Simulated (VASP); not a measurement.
## What spin-orbit coupling changes in Te2Au

Aim: run bands, DOS and a relaxation of Te2Au twice, without and with spin-orbit coupling. All runs use PBEsol. Left out of this account: 1 further run (fields: a reference on another mesh). The start is a cell from a database of measured crystal structures.

Method: PBEsol; plane waves and PAW (Te, Au), in the first sound run; inputs show where later runs differ, in VASP 6.6.1.

Most raw output is cut from this account.

## (1) The starting structure

It takes space group C2/m (No. 12, monoclinic). The conventional cell has a = 7.195 Å, b = 4.415 Å, c = 5.070 Å, α = 90.00°, β = 90.04°, γ = 90.00°. Nearest to Te lie 3 Au at 2.67 to 2.98 Å. Nearest to Au lie 6 Te at 2.67 to 2.98 Å. Farther neighbours and most contacts between anions are not listed.

## (2) Band structure (PBEsol)

Levels along the symmetry lines show where the bands peak and cross; KPOINTS_OPT computes them in the converged potential. PBEsol restores the gradient expansion of exchange and is tuned for the cells of solids.

INCAR

```
SYSTEM = Te2Au
PREC = Accurate
ENCUT = 400
EDIFF = 1E-06
NELM = 100
ISMEAR = -1
SIGMA = 0.05
LREAL = .FALSE.
ALGO = Normal
GGA = PS
NBANDS = 24
LASPH = .TRUE.
LORBIT = 11
LWAVE = .FALSE.
LCHARG = .FALSE.
KPAR = 4
```

POSCAR

```
Te2Au
1.0
    3.5973500000     -2.2073000000      0.0000000000
    3.5973500000      2.2073000000      0.0000000000
   -0.0033627501      0.0000000000      5.0702988849
Te Au
2 1
Direct
    0.6893500000      0.6893500000      0.2883300000
    0.3106500000      0.3106500000      0.7116700000
    0.0000000000      0.0000000000      0.0000000000
```

KPOINTS

```
Automatic mesh
0
Gamma
7 7 5
0 0 0
```

KPOINTS_OPT

```
Line mode
16
Line-mode
Reciprocal
  0.00000000   0.00000000   0.00000000 GAMMA
  0.49995845   0.49995845  -0.91170737 Y

  0.49995845   0.49995845  -0.91170737 Y
  0.08612977   0.08612977  -1.32256054 F

  0.08612977   0.08612977  -1.32256054 F
  0.50000000   0.50000000  -0.50000000 L

  0.50000000   0.50000000  -0.50000000 L
  0.65596520   0.34403480  -0.50000000 I

  0.34403480  -0.34403480   0.50000000 I1
  0.00000000   0.00000000   0.50000000 Z

  0.00000000   0.00000000   0.50000000 Z
  0.91378714   0.91378714   0.49914581 H

  0.91378714   0.91378714   0.49914581 H
  0.91387023   0.91387023   0.32256054 F1

  0.08621286  -0.91378714  -0.49914581 H1
  0.50004155  -0.49995845  -0.08829263 Y1

  0.50004155  -0.49995845  -0.08829263 Y1
  0.50000000  -0.50000000   0.00000000 X

  0.50000000  -0.50000000   0.00000000 X
  0.00000000   0.00000000   0.00000000 GAMMA

  0.00000000   0.00000000   0.00000000 GAMMA
  0.50000000   0.00000000  -0.50000000 N

  0.50000000   0.00000000   0.00000000 M
  0.00000000   0.00000000   0.00000000 GAMMA
```

The projector-augmented-wave data sets are Te and Au (PBE family, release 64).

Command:

```console
> mpirun -np 4 vasp_std
```

Elapsed: 94 s, on 4 MPI ranks of AMD EPYC 7R43, shared host; peak memory 0.99 GiB.

This run has no spin polarisation. Its electron count is odd, so without a moment it is a metal by construction. The k-mesh is coarse for a metal. Spin-orbit coupling is off here; with elements this heavy it splits and shifts levels by tenths of an eV or more. The path was typed for another setting of this lattice: F, F1, H, H1, X, Y and Y1 lie outside the first zone, so these labels don't mark the standard points and true extrema may be missed. The PAW data sets were made with PBE, which is usual practice but a small mismatch for other functionals. At this level the cell is under a tension of 2.5 GPa, so at these settings it is away from equilibrium.

Numbers from this step:

* SCF cycles: 13
* electrons: 23
* bands: 24
* irreducible k-points: 72
* symmetry operations: 4
* free energy (TOTEN): -11.19 eV
* energy at zero smearing: -11.19 eV
* Fermi energy: 7.189 eV
* pressure: -2.451 GPa
* metallic: yes

The electronic bands at the labelled points (eV, zero at the Fermi level; # counts the bands kept):

| point | #6 | #7 | #8 | #9 | #10 | #11 | #12 | #13 |
| --- | --- | --- | --- | --- | --- | --- | --- | --- |
| Γ | -3.51 | -1.04 | -1.00 | -0.02 | 0.02 | 0.81 | 2.61 | 2.92 |
| 0.47 of the way | -3.85 | -1.54 | -1.41 | -1.19 | -0.67 | -0.33 | 2.18 | 5.23 |
| Y | -3.85 | -3.74 | -3.30 | -2.48 | 0.07 | 1.32 | 2.75 | 3.95 |
| 0.47 of the way | -4.05 | -2.75 | -2.73 | -1.38 | 0.39 | 0.80 | 2.73 | 4.19 |
| F | -3.23 | -1.99 | -1.55 | -0.42 | 0.23 | 0.66 | 3.19 | 4.12 |
| 0.47 of the way | -4.08 | -3.22 | -2.80 | -1.90 | 1.31 | 1.59 | 3.44 | 4.29 |
| L | -4.30 | -3.92 | -1.96 | -1.43 | -1.41 | -0.32 | 4.47 | 5.33 |
| 0.47 of the way | -4.30 | -4.06 | -2.85 | -2.81 | 0.28 | 0.80 | 4.51 | 5.41 |
| I | -4.27 | -4.07 | -3.60 | -3.39 | 1.79 | 2.15 | 4.69 | 5.60 |
| jump to I1 | -4.27 | -4.07 | -3.60 | -3.39 | 1.79 | 2.15 | 4.69 | 5.60 |
| 0.47 of the way | -4.07 | -2.78 | -1.96 | -1.93 | 0.59 | 1.46 | 3.62 | 4.95 |
| Z | -2.33 | -2.10 | -1.98 | -1.39 | 1.11 | 1.13 | 3.88 | 4.31 |
| 0.47 of the way | -4.27 | -3.94 | -1.88 | -1.39 | -1.32 | -0.36 | 4.17 | 5.31 |
| H | -2.91 | -1.94 | -1.93 | -0.89 | 0.60 | 0.80 | 3.21 | 4.29 |
| 0.47 of the way | -3.02 | -1.97 | -1.79 | -0.81 | 0.54 | 0.73 | 3.13 | 4.29 |
| F1 | -3.23 | -1.99 | -1.55 | -0.42 | 0.23 | 0.66 | 3.19 | 4.12 |
| jump to H1 | -2.91 | -1.94 | -1.93 | -0.89 | 0.60 | 0.80 | 3.21 | 4.29 |
| 0.53 of the way | -3.98 | -2.11 | -1.90 | -1.35 | -0.36 | -0.26 | 1.99 | 5.00 |
| Y1 | -3.85 | -3.74 | -3.30 | -2.48 | 0.07 | 1.32 | 2.75 | 3.95 |
| 0.47 of the way | -3.81 | -3.77 | -3.44 | -2.33 | -0.13 | 1.49 | 2.92 | 3.98 |
| X | -3.84 | -3.68 | -3.55 | -2.24 | -0.22 | 1.57 | 3.00 | 4.03 |
| 0.47 of the way | -4.13 | -2.44 | -2.36 | -1.33 | -0.64 | -0.44 | 2.19 | 5.95 |
| Γ | -3.51 | -1.04 | -1.00 | -0.02 | 0.02 | 0.81 | 2.61 | 2.92 |
| 0.47 of the way | -3.60 | -2.76 | -2.46 | -2.16 | 1.26 | 1.78 | 3.86 | 4.38 |
| N | -4.16 | -4.02 | -1.84 | -0.86 | -0.06 | 0.73 | 3.49 | 4.14 |
| jump to M | -3.62 | -3.45 | -3.18 | -2.40 | -1.23 | 1.72 | 3.78 | 5.04 |

Of the projections kept (Te, Au), the largest for each band there; the rest of the weight can lie on other orbitals:

| point | #6 | #7 | #8 | #9 | #10 | #11 | #12 | #13 |
| --- | --- | --- | --- | --- | --- | --- | --- | --- |
| Γ | Au 0.86 | Te 0.60 | Te 0.86 | Te 0.91 | Te 0.65 | Te 0.94 | Au 0.52 | Te 0.79 |
| Y | Au 0.77 | Te 0.83 | Te 0.65 | Te 0.74 | Te 0.63 | Te 0.74 | Te 0.52 | Te 0.54 |
| F | Au 0.59 | Te 0.83 | Te 0.84 | Te 0.84 | Te 0.68 | Te 0.66 | Au 0.53 | Te 0.56 |
| L | Au 1.00 | Au 0.94 | Te 0.82 | Te 0.53 | Te 0.86 | Au 0.52 | Te 0.67 | Te 0.94 |
| I | Au 0.99 | Au 0.54 | Au 0.80 | Au 0.80 | Te 0.85 | Te 0.79 | Te 0.63 | Te 0.71 |
| I1 | Au 0.99 | Au 0.54 | Au 0.80 | Au 0.80 | Te 0.85 | Te 0.79 | Te 0.63 | Te 0.71 |

Force by atom:

| atom | x (eV/Å) | y (eV/Å) | z (eV/Å) | size |
| --- | --- | --- | --- | --- |
| Te1 | -0.118 | 0.000 | 0.058 | 0.131 |
| Te2 | 0.118 | 0.000 | -0.058 | 0.131 |
| Au3 | 0.000 | 0.000 | 0.000 | 0.000 |

There is no gap at this level.

## (3) Bands along the symmetry lines (PBEsol + SOC)

This step: PBEsol, spin-orbit coupling; plane waves and PAW (Te, Au) (VASP 6.6.1).

The mesh alone shows little of the dispersion and can miss band extrema, so KPOINTS_OPT adds a path through the symmetry points after the self-consistent cycle. Spin-orbit coupling needs spinors and the noncollinear program, where each band holds one electron.

INCAR, as its differences from that of step 2:

```diff
@@ -10,4 +10,9 @@
 GGA = PS
-NBANDS = 24
+LNONCOLLINEAR = .TRUE.
+MAGMOM = 0 0 0 0 0 0 0 0 0
+NBANDS = 34
+GGA_COMPAT = .FALSE.
 LASPH = .TRUE.
+LSORBIT = .TRUE.
+LMAXMIX = 4
 LORBIT = 11
```

POSCAR is that of step 2.

KPOINTS is that of step 2.

KPOINTS_OPT is that of step 2.

Command:

```console
> mpirun -np 4 vasp_ncl
```

It took 4.4 min on 4 MPI ranks; peak memory 1.9 GiB.

At this level the cell is under a tension of 2.4 GPa, so at these settings it is away from equilibrium.

Numbers from this step:

* bands: 34
* free energy (TOTEN): -11.70 eV
* energy at zero smearing: -11.70 eV
* Fermi energy: 7.186 eV
* pressure: -2.445 GPa

On-site spin-orbit energy by atom:

| atom | on-site spin-orbit energy (eV) |
| --- | --- |
| Te1 | -0.227 |
| Te2 | -0.227 |
| Au3 | -0.576 |

Electronic bands along the path, in eV, zero at the Fermi level; # counts the bands kept:

| point | #15 | #16 | #17 | #18 | #19 | #20 | #21 | #22 |
| --- | --- | --- | --- | --- | --- | --- | --- | --- |
| Γ | -1.00 | -1.00 | 0.05 | 0.05 | 0.05 | 0.05 | 0.95 | 0.95 |
| 0.47 of the way | -1.29 | -1.29 | -1.13 | -1.13 | -0.80 | -0.80 | -0.14 | -0.14 |
| Y | -3.21 | -3.21 | -2.45 | -2.45 | 0.06 | 0.06 | 1.33 | 1.33 |
| 0.47 of the way | -2.60 | -2.60 | -1.37 | -1.37 | 0.33 | 0.33 | 0.88 | 0.88 |
| F | -1.42 | -1.42 | -0.40 | -0.40 | 0.20 | 0.20 | 0.76 | 0.76 |
| 0.47 of the way | -2.75 | -2.75 | -1.84 | -1.84 | 1.18 | 1.18 | 1.73 | 1.73 |
| L | -2.11 | -2.11 | -1.38 | -1.38 | -1.28 | -1.28 | -0.28 | -0.28 |
| 0.47 of the way | -2.91 | -2.91 | -2.59 | -2.59 | 0.28 | 0.28 | 0.83 | 0.83 |
| I | -3.35 | -3.35 | -3.14 | -3.14 | 1.74 | 1.74 | 2.19 | 2.19 |
| jump to I1 | -3.35 | -3.35 | -3.14 | -3.14 | 1.74 | 1.74 | 2.19 | 2.19 |
| 0.47 of the way | -1.99 | -1.99 | -1.82 | -1.82 | 0.58 | 0.58 | 1.50 | 1.50 |
| Z | -1.75 | -1.75 | -1.22 | -1.22 | 0.94 | 0.94 | 1.33 | 1.33 |
| 0.47 of the way | -2.02 | -2.02 | -1.36 | -1.36 | -1.17 | -1.17 | -0.32 | -0.32 |
| H | -1.67 | -1.67 | -0.81 | -0.81 | 0.52 | 0.52 | 0.91 | 0.91 |
| 0.47 of the way | -1.59 | -1.59 | -0.75 | -0.75 | 0.45 | 0.45 | 0.86 | 0.86 |
| F1 | -1.42 | -1.42 | -0.40 | -0.40 | 0.20 | 0.20 | 0.76 | 0.76 |
| jump to H1 | -1.67 | -1.67 | -0.81 | -0.81 | 0.52 | 0.52 | 0.91 | 0.91 |
| 0.53 of the way | -1.89 | -1.89 | -1.30 | -1.30 | -0.56 | -0.56 | -0.02 | -0.02 |
| Y1 | -3.21 | -3.21 | -2.45 | -2.45 | 0.06 | 0.06 | 1.33 | 1.33 |
| 0.47 of the way | -3.31 | -3.31 | -2.32 | -2.32 | -0.12 | -0.12 | 1.49 | 1.49 |
| X | -3.42 | -3.42 | -2.25 | -2.25 | -0.21 | -0.21 | 1.56 | 1.56 |
| 0.47 of the way | -2.27 | -2.27 | -1.32 | -1.32 | -0.65 | -0.65 | -0.37 | -0.37 |
| Γ | -1.00 | -1.00 | 0.05 | 0.05 | 0.05 | 0.05 | 0.95 | 0.95 |
| 0.47 of the way | -2.50 | -2.50 | -1.97 | -1.97 | 1.19 | 1.19 | 1.86 | 1.86 |
| N | -1.93 | -1.93 | -0.83 | -0.83 | -0.01 | -0.01 | 0.75 | 0.75 |
| jump to M | -3.02 | -3.02 | -2.39 | -2.39 | -1.18 | -1.18 | 1.73 | 1.73 |

Of the projections kept (Te, Au), the largest for each band there; the rest of the weight can lie on other orbitals:

| point | #15 | #16 | #17 | #18 | #19 | #20 | #21 | #22 |
| --- | --- | --- | --- | --- | --- | --- | --- | --- |
| Γ | Te 0.57 | Te 0.57 | Te 0.65 | Te 0.65 | Te 0.91 | Te 0.91 | Te 0.94 | Te 0.94 |
| Y | Te 0.60 | Te 0.60 | Te 0.71 | Te 0.71 | Te 0.61 | Te 0.61 | Te 0.73 | Te 0.73 |
| F | Te 0.83 | Te 0.83 | Te 0.84 | Te 0.84 | Te 0.64 | Te 0.64 | Te 0.68 | Te 0.68 |
| L | Te 0.81 | Te 0.81 | Te 0.50 | Te 0.50 | Te 0.86 | Te 0.86 | Au 0.53 | Au 0.53 |
| I | Au 0.84 | Au 0.84 | Au 0.86 | Au 0.86 | Te 0.84 | Te 0.84 | Te 0.79 | Te 0.79 |
| I1 | Au 0.84 | Au 0.84 | Au 0.86 | Au 0.86 | Te 0.84 | Te 0.84 | Te 0.79 | Te 0.79 |

Force by atom:

| atom | x (eV/Å) | y (eV/Å) | z (eV/Å) | size |
| --- | --- | --- | --- | --- |
| Te1 | -0.111 | 0.000 | 0.026 | 0.114 |
| Te2 | 0.111 | 0.000 | -0.026 | 0.114 |
| Au3 | 0.000 | 0.000 | 0.000 | 0.000 |

There is no gap at this level. Without the coupling there was no gap either. The run took 2.8 times the core time, with 34 spinor bands against 24.

## (4) Total and projected DOS (PBEsol)

This step: PBEsol; plane waves and PAW (Te, Au) (VASP 6.6.1).

Here the states are counted by energy and projected on the atoms.

INCAR

```
SYSTEM = Te2Au
PREC = Accurate
ENCUT = 400
EDIFF = 1E-06
NELM = 100
ISMEAR = -5
SIGMA = 0.05
LREAL = .FALSE.
ALGO = Normal
GGA = PS
NBANDS = 24
LASPH = .TRUE.
LORBIT = 11
LWAVE = .FALSE.
LCHARG = .FALSE.
KPAR = 4
NEDOS = 2001
```

POSCAR is that of step 3.

KPOINTS is that of step 3.

Command:

```console
> mpirun -np 4 vasp_std
```

Wall time 47 s (4 MPI ranks); peak memory 0.78 GiB; 2.9 min of CPU time.

With tetrahedra the forces and stress of a metal are not exact derivatives of the energy.

Numbers from this step:

```
bands                  : 24
free energy (TOTEN)    : -11.20 eV
Fermi energy           : 7.229 eV
pressure               : -2.543 GPa
DOS at the Fermi level : 1.579 states/eV/cell
```

The density of states has structure finer than the step of the table below, so its rows give means over 0.5 eV, whole bins alone (the curve runs from -12.0 to 6.53 eV). Peaks (eV: height): total -5.58: 6.51, -5.20: 6.46, -4.53: 8.55, -4.15: 6.14; Au d -5.58: 3.38, -5.20: 3.73, -4.53: 6.74; Te p -6.03: 0.848, -5.58: 1.02, -2.04: 0.905, 0.74: 1.01; Au s -11.37: 0.0568, -6.11: 0.333, -4.08: 0.314, 3.15: 0.413; Au p -2.35: 0.122, 3.15: 0.0689, 4.35: 0.170, 6.31: 0.270.

States under -12.0 eV and over 6.5 eV are left out. Density of states against energy, zero at the Fermi level; means over each step; values in states/eV/cell:

| energy (eV) | total | Au d | Te p | Au s | Au p | Te s | Te d |
| --- | --- | --- | --- | --- | --- | --- | --- |
| -11.5 | 1.65 | 0.0449 | 0.0165 | 0.0323 | 0.0166 | 1.05 | 0.00111 |
| -11.0 | 2.09 | 0.0758 | 0.0197 | 0.0250 | 0.0227 | 1.37 | 0.00127 |
| -10.5 | 0.487 | 0.0174 | 0.00481 | 0.00399 | 0.00550 | 0.330 | 1.4e-4 |
| -10.0 | 0.00986 | 1.6e-4 | 7.3e-5 | 7.0e-5 | 1.6e-4 | 0.00692 | 0 |
| -9.5 | 0 | 0 | 0 | 0 | 0 | 0 | 0 |
| -9.0 | 0 | 0 | 0 | 0 | 0 | 0 | 0 |
| -8.5 | 0 | 0 | 0 | 0 | 0 | 0 | 0 |
| -8.0 | 0 | 0 | 0 | 0 | 0 | 0 | 0 |
| -7.5 | 0 | 0 | 0 | 0 | 0 | 0 | 0 |
| -7.0 | 2.6e-4 | 4.6e-5 | 5.6e-5 | 4.0e-5 | 0 | 3.3e-6 | 0 |
| -6.5 | 0.670 | 0.142 | 0.145 | 0.0824 | 0.00270 | 0.00961 | 0.00228 |
| -6.0 | 3.42 | 1.23 | 0.664 | 0.231 | 0.0179 | 0.0471 | 0.0128 |
| -5.5 | 5.21 | 2.72 | 0.792 | 0.0948 | 0.0357 | 0.0518 | 0.0210 |
| -5.0 | 3.71 | 2.29 | 0.388 | 0.0683 | 0.0190 | 0.0630 | 0.0171 |
| -4.5 | 7.41 | 5.72 | 0.309 | 0.118 | 0.0212 | 0.0735 | 0.0266 |
| -4.0 | 3.54 | 2.25 | 0.271 | 0.211 | 0.0204 | 0.0704 | 0.0140 |
| -3.5 | 1.89 | 0.711 | 0.388 | 0.0791 | 0.0503 | 0.0423 | 0.00880 |
| -3.0 | 2.16 | 0.530 | 0.629 | 0.0318 | 0.0927 | 0.0319 | 0.0132 |
| -2.5 | 2.54 | 0.492 | 0.830 | 0.0287 | 0.118 | 0.0431 | 0.0180 |
| -2.0 | 2.28 | 0.319 | 0.832 | 0.0287 | 0.101 | 0.0524 | 0.0181 |
| -1.5 | 1.93 | 0.247 | 0.722 | 0.0368 | 0.0838 | 0.0541 | 0.0175 |
| -1.0 | 1.10 | 0.160 | 0.403 | 0.0292 | 0.0355 | 0.0366 | 0.0117 |
| -0.5 | 1.26 | 0.194 | 0.464 | 0.0262 | 0.0401 | 0.0380 | 0.0173 |
| 0.0 | 1.58 | 0.213 | 0.625 | 0.0214 | 0.0526 | 0.0398 | 0.0221 |
| 0.5 | 1.92 | 0.256 | 0.818 | 0.0233 | 0.0485 | 0.0425 | 0.0246 |
| 1.0 | 2.08 | 0.267 | 0.951 | 0.0272 | 0.0384 | 0.0368 | 0.0245 |
| 1.5 | 1.000 | 0.124 | 0.488 | 0.0111 | 0.0138 | 0.0132 | 0.0107 |
| 2.0 | 0.198 | 0.0188 | 0.0867 | 0.0147 | 0.00229 | 0.00162 | 0.00513 |
| 2.5 | 0.510 | 0.0193 | 0.109 | 0.112 | 0.0119 | 0.0143 | 0.0290 |
| 3.0 | 1.80 | 0.0682 | 0.401 | 0.351 | 0.0532 | 0.0560 | 0.100 |
| 3.5 | 1.44 | 0.0542 | 0.364 | 0.267 | 0.0377 | 0.0367 | 0.0780 |
| 4.0 | 1.21 | 0.0425 | 0.194 | 0.0899 | 0.0719 | 0.0297 | 0.101 |
| 4.5 | 1.78 | 0.0669 | 0.184 | 0.0375 | 0.122 | 0.0361 | 0.188 |
| 5.0 | 1.37 | 0.0421 | 0.144 | 0.0195 | 0.103 | 0.0233 | 0.161 |
| 5.5 | 1.26 | 0.0411 | 0.102 | 0.0112 | 0.113 | 0.0234 | 0.163 |
| 6.0 | 1.94 | 0.0592 | 0.149 | 0.0131 | 0.184 | 0.0481 | 0.261 |

Force by atom:

| atom | x (eV/Å) | y (eV/Å) | z (eV/Å) | size |
| --- | --- | --- | --- | --- |
| Te1 | -0.118 | 0.000 | 0.050 | 0.128 |
| Te2 | 0.118 | 0.000 | -0.050 | 0.128 |
| Au3 | 0.000 | 0.000 | 0.000 | 0.000 |

Of the states within 0.3 eV of the Fermi level, the largest shares in the PAW spheres are Te p 40 % and Au d 13 %. The rest lies in smaller channels or between the spheres.

## (5) Density of states (PBEsol + SOC)

This step: PBEsol, spin-orbit coupling; plane waves and PAW (Te, Au) (VASP 6.6.1).

INCAR, as its differences from that of step 4:

```diff
@@ -10,4 +10,9 @@
 GGA = PS
-NBANDS = 24
+LNONCOLLINEAR = .TRUE.
+MAGMOM = 0 0 0 0 0 0 0 0 0
+NBANDS = 34
+GGA_COMPAT = .FALSE.
 LASPH = .TRUE.
+LSORBIT = .TRUE.
+LMAXMIX = 4
 LORBIT = 11
```

POSCAR is that of step 4.

KPOINTS is that of step 4.

Command:

```console
> mpirun -np 4 vasp_ncl
```

The job ended after 2.2 min (4 MPI ranks; peak memory 1.6 GiB; 8.5 min of CPU time).

Numbers from this step:

* SCF cycles: 17
* bands: 34
* free energy (TOTEN): -11.70 eV
* pressure: -2.536 GPa
* DOS at the Fermi level: 1.590 states/eV/cell

On-site spin-orbit energy by atom:

| atom | on-site spin-orbit energy (eV) |
| --- | --- |
| Te1 | -0.229 |
| Te2 | -0.229 |
| Au3 | -0.577 |

The density of states has structure finer than the step of the table below, so its rows give means over 0.5 eV, whole bins alone (the curve runs from -12.0 to 2.76 eV). Peaks (eV: height): total -6.24: 6.77, -5.88: 8.10, -4.89: 6.85, -3.83: 7.42; Au d -5.81: 4.45, -4.89: 3.82, -4.32: 3.76, -3.83: 4.93; Te p -6.24: 0.912, -5.88: 1.09, -2.27: 0.915, 0.99: 0.933; Au s -6.24: 0.283, -5.88: 0.262, -5.39: 0.226, -3.83: 0.310; Au p -4.89: 0.0718, -3.83: 0.0469, -2.69: 0.137, 0.14: 0.0563.

States under -12.0 eV and over 2.8 eV are left out. The density of states by energy, zero at the Fermi level; means over each step; values in states/eV/cell:

| energy (eV) | total | Au d | Te p | Au s | Au p | Te s | Te d |
| --- | --- | --- | --- | --- | --- | --- | --- |
| -11.5 | 1.64 | 0.0464 | 0.0164 | 0.0322 | 0.0165 | 1.04 | 0.00108 |
| -11.0 | 2.15 | 0.0799 | 0.0204 | 0.0260 | 0.0240 | 1.40 | 0.00132 |
| -10.5 | 0.508 | 0.0191 | 0.00511 | 0.00418 | 0.00581 | 0.343 | 1.8e-4 |
| -10.0 | 0.0127 | 2.4e-4 | 9.9e-5 | 7.3e-5 | 1.9e-4 | 0.00890 | 0 |
| -9.5 | 0 | 0 | 0 | 0 | 0 | 0 | 0 |
| -9.0 | 0 | 0 | 0 | 0 | 0 | 0 | 0 |
| -8.5 | 0 | 0 | 0 | 0 | 0 | 0 | 0 |
| -8.0 | 0 | 0 | 0 | 0 | 0 | 0 | 0 |
| -7.5 | 0 | 0 | 0 | 0 | 0 | 0 | 0 |
| -7.0 | 0.00322 | 8.9e-4 | 6.3e-4 | 3.8e-4 | 1.1e-5 | 3.7e-5 | 5.3e-6 |
| -6.5 | 2.05 | 0.943 | 0.315 | 0.124 | 0.00689 | 0.0232 | 0.00777 |
| -6.0 | 4.91 | 2.72 | 0.634 | 0.159 | 0.0218 | 0.0429 | 0.0155 |
| -5.5 | 4.42 | 2.42 | 0.587 | 0.154 | 0.0225 | 0.0804 | 0.0160 |
| -5.0 | 3.41 | 1.92 | 0.431 | 0.0770 | 0.0300 | 0.0649 | 0.0129 |
| -4.5 | 3.99 | 2.41 | 0.424 | 0.122 | 0.0240 | 0.0454 | 0.0184 |
| -4.0 | 4.36 | 2.90 | 0.342 | 0.144 | 0.0286 | 0.0559 | 0.0191 |
| -3.5 | 2.51 | 1.27 | 0.375 | 0.101 | 0.0457 | 0.0505 | 0.0122 |
| -3.0 | 2.28 | 0.727 | 0.584 | 0.0358 | 0.0931 | 0.0325 | 0.0139 |
| -2.5 | 2.75 | 0.643 | 0.841 | 0.0327 | 0.132 | 0.0463 | 0.0194 |
| -2.0 | 2.13 | 0.363 | 0.733 | 0.0297 | 0.0990 | 0.0505 | 0.0170 |
| -1.5 | 2.01 | 0.304 | 0.723 | 0.0359 | 0.0832 | 0.0547 | 0.0184 |
| -1.0 | 1.13 | 0.180 | 0.408 | 0.0286 | 0.0364 | 0.0359 | 0.0120 |
| -0.5 | 1.32 | 0.222 | 0.478 | 0.0272 | 0.0416 | 0.0400 | 0.0176 |
| 0.0 | 1.60 | 0.233 | 0.624 | 0.0226 | 0.0535 | 0.0413 | 0.0220 |
| 0.5 | 1.82 | 0.253 | 0.758 | 0.0250 | 0.0474 | 0.0420 | 0.0240 |
| 1.0 | 2.04 | 0.261 | 0.917 | 0.0295 | 0.0415 | 0.0372 | 0.0260 |
| 1.5 | 1.14 | 0.141 | 0.545 | 0.0143 | 0.0177 | 0.0157 | 0.0131 |
| 2.0 | 0.210 | 0.0203 | 0.0918 | 0.0149 | 0.00276 | 0.00185 | 0.00529 |
| 2.5 | 0.525 | 0.0197 | 0.110 | 0.112 | 0.0150 | 0.0149 | 0.0299 |

Force by atom:

| atom | x (eV/Å) | y (eV/Å) | z (eV/Å) | size |
| --- | --- | --- | --- | --- |
| Te1 | -0.113 | 0.000 | 0.022 | 0.116 |
| Te2 | 0.113 | 0.000 | -0.022 | 0.116 |
| Au3 | 0.000 | 0.000 | 0.000 | 0.000 |

The DOS at the Fermi level goes from 1.58 to 1.59 states/eV/cell, a number that is sensitive to the mesh. The run took 2.9 times the core time, with 34 spinor bands against 24. Of the states within 0.3 eV of the Fermi level, the largest shares in the PAW spheres are Te p 39 % and Au d 15 %. The rest lies in smaller channels or between the spheres.

(Continued in part 2 of 2.)

[Lines on the potential files, build, host, timing and source positions are cut from VASP's logs without a mark.]

[Logs are printed without paths, hosts, clocks, repeated set-up lines and the standing remarks that a program may print on its own settings, such as how far it seeks lower states.]

[Hosts, paths, dates, database ids (printed as entryN), source tags and the programs' standing remarks are cut or masked in the printed files.]

[A measured line is paired with the nearest computed mode of its activity, which favours agreement.]

[In band tables of VASP the shares of atoms and orbitals are scaled to a sum of 1 inside the atoms' spheres.]
